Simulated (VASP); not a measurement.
**Results of a VASP single-point calculation on ZrBrN (database structure)**

POSCAR

```
Zr Br N
 1.0000000000000000
     1.8206133230810413    1.0511315921710596    9.7793512320658209
    -1.8206133230810413    1.0511315921710596    9.7793512320658209
     0.0000000000000000   -2.1022631843421191    9.7793512320658209
 Zr  Br  N
   2   2   2
Cartesian
  0.0000000000000001  0.0000000000000000 25.7473432183912614
  0.0000000000000000 -0.0000000000000000  3.5907104778062036
 -0.0000000000000000 -0.0000000000000000 17.9440412874384094
 -0.0000000000000000 -0.0000000000000000 11.3940124087590569
  0.0000000000000001  0.0000000000000001 23.5855246003316950
  0.0000000000000000 -0.0000000000000000  5.7525290958657713
```

The gap between bands v and c is 1.46 eV. The least direct gap is 2.04 eV. The largest force is 0.08 eV/Å.

Band v is the last that the valence electrons fill when counted band by band, and c is the next. Levels in eV from the top of v:

| point | v−1 | v | c | c+1 |
| --- | --- | --- | --- | --- |
| Γ | -0.82 | 0.00 | 2.47 | 2.47 |
| T | -0.73 | -0.41 | 2.47 | 2.47 |
| H_2 | -1.64 | -0.58 | 1.47 | 2.56 |
| H_0 | -1.64 | -0.58 | 1.47 | 2.56 |
| L | -1.17 | -0.97 | 2.95 | 3.14 |
| S_0 | -1.66 | -0.58 | 1.46 | 2.56 |
| S_2 | -1.66 | -0.58 | 1.46 | 2.56 |
| F | -1.17 | -1.14 | 2.92 | 3.11 |

Which of these levels of theory gave these results?
A. HSE06
B. PBEsol
C. r²SCAN
D. PBE with spin–orbit coupling
E. LDA
F. PBE
G. PBE0

F.

The INCAR was:

```
LCHARG = .FALSE.
GGA = PE
LREAL = .FALSE.
LWAVE = .FALSE.
SIGMA = 0.02
ISMEAR = -1
PREC = Accurate
ISIF = 2
NSW = 0
NELM = 120
IBRION = -1
ENCUT = 520
EDIFF = 1E-7
NBANDS = 33
LASPH = .TRUE.
```

Timing: the PBE single point behind this (6 atoms in its input) needed 35 min of wall time on one MPI rank of Intel Xeon Platinum 8488C. The command was `mpirun -np 1 vasp_std`. The host was shared with other jobs, which can slow a run.
